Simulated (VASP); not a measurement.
# Moments of KMnAs against U, part 2 of 2

How do the moments of KMnAs change with U? The starting structure is a computed structure from the Materials Project. The reference starts from ferromagnetic moments.

VASP 6.6.1.

Results so far: PBEsol 3.66 μB on Mn; PBEsol+U (Mn d 1 eV) 4.04 μB on Mn.

## 4. Run with PBEsol+U (Mn d 2 eV) (continued)

Level of this step: PBEsol, DFT+U (Mn d 2 eV), spin-polarised from a ferromagnetic start; plane waves and PAW (As, Mn_pv, K_sv) (VASP).

Parts of OUTCAR (step 4):

```text
  Total        1.1985553      1.1985553      0.7769067      0.0000000      0.0000000      0.0000000
  in kB       12.5986545     12.5986545      8.1664810      0.0000000      0.0000000      0.0000000
  external PRESSURE =      11.1212633 kB  Pullay stress =       0.0000000 kB

 POSITION                                       TOTAL-FORCE (eV/Angst)
 -----------------------------------------------------------------------------------
      0.00000      2.18593      6.61308        -0.000000      0.000000     -0.688331
      2.18593      0.00000      1.36155         0.000000     -0.000000      0.688331
      0.00000      0.00000      0.00000        -0.000000     -0.000000      0.000000
      2.18593      2.18593      0.00000        -0.000000      0.000000      0.000000
      0.00000      2.18593      2.76833        -0.000000     -0.000000     -0.049472
      2.18593      0.00000      5.20630         0.000000      0.000000      0.049472
 -----------------------------------------------------------------------------------
    total drift:                                0.000000      0.000000      0.000000

  FREE ENERGIE OF THE ION-ELECTRON SYSTEM (eV)
  ---------------------------------------------------
  free  energy   TOTEN  =       -30.9967233169 eV

  energy  without entropy=      -30.9948402222  energy(sigma->0) =      -30.99609562

 magnetization (x)
# of ion       s       p       d       tot
------------------------------------------
    1        0.007  -0.026   0.010  -0.009
    2        0.007  -0.026   0.010  -0.009
    3        0.041   0.054   4.119   4.215
    4        0.041   0.054   4.119   4.215
    5        0.004   0.007   0.010   0.021
    6        0.004   0.007   0.010   0.021
--------------------------------------------------
tot          0.104   0.069   8.280   8.453

[... 2 parts as in an earlier step ...]

[... 1 further part left out ...]
[key lines of the parts left out:]
E-fermi :   3.5580
```

PBEsol+U (Mn d 2 eV): the moments inside the Mn spheres have a mean size of 4.21 μB, and the cell carries 9.45 μB, with no gap.

## 5. Run with PBEsol+U (Mn d 4 eV)

Against step 2 the input has LDAU = .TRUE., LDAUTYPE = 2, LDAUL = -1 2 -1, LDAUU = 0 4 0, LDAUJ = 0 0 0, LDAUPRINT = 1 and LASPH = .TRUE..

File INCAR:

```
SYSTEM = KMnAs
PREC = Accurate
ENCUT = 400
EDIFF = 1E-06
NELM = 150
ISMEAR = 1
SIGMA = 0.1
LREAL = .FALSE.
ALGO = Normal
GGA = PS
NBANDS = 36
ISPIN = 2
MAGMOM = 0 0 4 4 0 0
LDAU = .TRUE.
LDAUTYPE = 2
LDAUL = -1 2 -1
LDAUU = 0 4 0
LDAUJ = 0 0 0
LDAUPRINT = 1
LASPH = .TRUE.
LMAXMIX = 4
LORBIT = 11
LWAVE = .FALSE.
LCHARG = .FALSE.
KPAR = 4
```

File POSCAR:

```
KMnAs
1.0
    4.3718670000      0.0000000000      0.0000000000
    0.0000000000      4.3718670000      0.0000000000
    0.0000000000      0.0000000000      7.9746310000
As Mn K
2 2 2
Direct
    0.0000000000      0.5000000000      0.8292650000
    0.5000000000      0.0000000000      0.1707350000
    0.0000000000      0.0000000000      0.0000000000
    0.5000000000      0.5000000000      0.0000000000
    0.0000000000      0.5000000000      0.3471420000
    0.5000000000      0.0000000000      0.6528580000
```

File KPOINTS:

```
Automatic mesh
0
Gamma
6 6 4
0 0 0
```

Potentials, in the order of the species: As, Mn_pv and K_sv (PBE family, release 64).

On the command line:

```bash
mpirun -np 4 vasp_std
```

The log of the run:

```text
[... set-up lines as in an earlier step ...]
 entering main loop
       N       E                     dE             d eps       ncg     rms          rms(c)
DAV:   1     0.442447380775E+03    0.44245E+03   -0.24677E+04  4912   0.120E+03
DAV:   2     0.496591602680E+01   -0.43748E+03   -0.42295E+03  4500   0.375E+02
DAV:   3    -0.284367080191E+02   -0.33403E+02   -0.32648E+02  6292   0.999E+01
DAV:   4    -0.295542463591E+02   -0.11175E+01   -0.11083E+01  5824   0.145E+01
[...]
DAV:  15    -0.296414549297E+02   -0.12914E-04   -0.12285E-05  4364   0.177E-02    0.866E-03
DAV:  16    -0.296414561527E+02   -0.12230E-05   -0.14491E-06  3860   0.798E-03    0.345E-03
DAV:  17    -0.296414565076E+02   -0.35484E-06   -0.87268E-07  3224   0.466E-03
   1 F= -.29641457E+02 E0= -.29641415E+02  d E =-.124491E-03  mag=     9.9249
```

Wall time 3.5 min (4 MPI ranks of AMD EPYC 7R43, shared host); peak memory 1.3 GiB; 14 min of CPU time.

OUTCAR, selected parts (step 5):

```text
  Total        3.7021709      3.7021709      2.0568970      0.0000000      0.0000000      0.0000000
  in kB       38.9154955     38.9154955     21.6211431      0.0000000      0.0000000      0.0000000
  external PRESSURE =      33.1507114 kB  Pullay stress =       0.0000000 kB

 POSITION                                       TOTAL-FORCE (eV/Angst)
 -----------------------------------------------------------------------------------
      0.00000      2.18593      6.61308        -0.000000      0.000000     -1.180847
      2.18593      0.00000      1.36155        -0.000000      0.000000      1.180847
      0.00000      0.00000      0.00000        -0.000000     -0.000000     -0.000000
      2.18593      2.18593      0.00000        -0.000000      0.000000     -0.000000
      0.00000      2.18593      2.76833         0.000000      0.000000     -0.022656
      2.18593      0.00000      5.20630        -0.000000     -0.000000      0.022656
 -----------------------------------------------------------------------------------
    total drift:                                0.000000      0.000000     -0.000000

  FREE ENERGIE OF THE ION-ELECTRON SYSTEM (eV)
  ---------------------------------------------------
  free  energy   TOTEN  =       -29.6414565076 eV

  energy  without entropy=      -29.6413320166  energy(sigma->0) =      -29.64141501

 magnetization (x)
# of ion       s       p       d       tot
------------------------------------------
    1        0.007  -0.007   0.009   0.009
    2        0.007  -0.007   0.009   0.009
    3        0.042   0.058   4.354   4.454
    4        0.042   0.058   4.354   4.454
    5        0.003   0.005   0.009   0.018
    6        0.003   0.005   0.009   0.018
--------------------------------------------------
tot          0.104   0.113   8.745   8.962

[... 2 parts as in an earlier step ...]

[... 1 further part left out ...]
[key lines of the parts left out:]
E-fermi :   3.8788
```

PBEsol+U (Mn d 4 eV): the moments inside the Mn spheres have a mean size of 4.45 μB, and the cell carries 9.92 μB, with no gap.

## 6. All runs side by side

| run | mean size of the moment on Mn (μB) | cell (μB) | gap on the mesh (eV) | core minutes |
| --- | --- | --- | --- | --- |
| PBEsol | 3.66 | 8.04 | none | 11.8 |
| PBEsol+U (Mn d 1 eV) | 4.04 | 9.07 | none | 13.6 |
| PBEsol+U (Mn d 2 eV) | 4.21 | 9.45 | none | 13.9 |
| PBEsol+U (Mn d 4 eV) | 4.45 | 9.92 | none | 13.9 |

Core minutes are wall time times ranks of the run shown, on a shared host.

## 7. Results

```yaml
mean_size_of_the_moment_on_mn_pbesol: 3.66 μB
mean_size_of_the_moment_on_mn_pbesol_u_mn_d_1_ev: 4.04 μB
mean_size_of_the_moment_on_mn_pbesol_u_mn_d_2_ev: 4.21 μB
mean_size_of_the_moment_on_mn_pbesol_u_mn_d_4_ev: 4.45 μB
```

**Reading.** In order of rising U the Mn moment is 3.66, 4.04, 4.21, 4.45 μB, and no run opens a gap in this ferromagnetic order. DFT+U can end in one of several states, and no search among them was made. LASPH is on in some of these runs and off in others, which adds a little to the differences. Orbital moments aren't included. Moments are counted inside the PAW spheres, so the part between the atoms is missing from them. The magnetic order was set by hand and not searched for; longer or canted orders weren't tried. Further runs on this material are not shown.

[Lines on the potential files, build, host, timing and source positions are cut from VASP's logs without a mark.]

[Logs are printed without paths, hosts, clocks, repeated set-up lines and the standing remarks that a program may print on its own settings, such as how far it seeks lower states.]

[Hosts, paths, dates, database ids (printed as entryN), source tags and the programs' standing remarks are cut or masked in the printed files.]
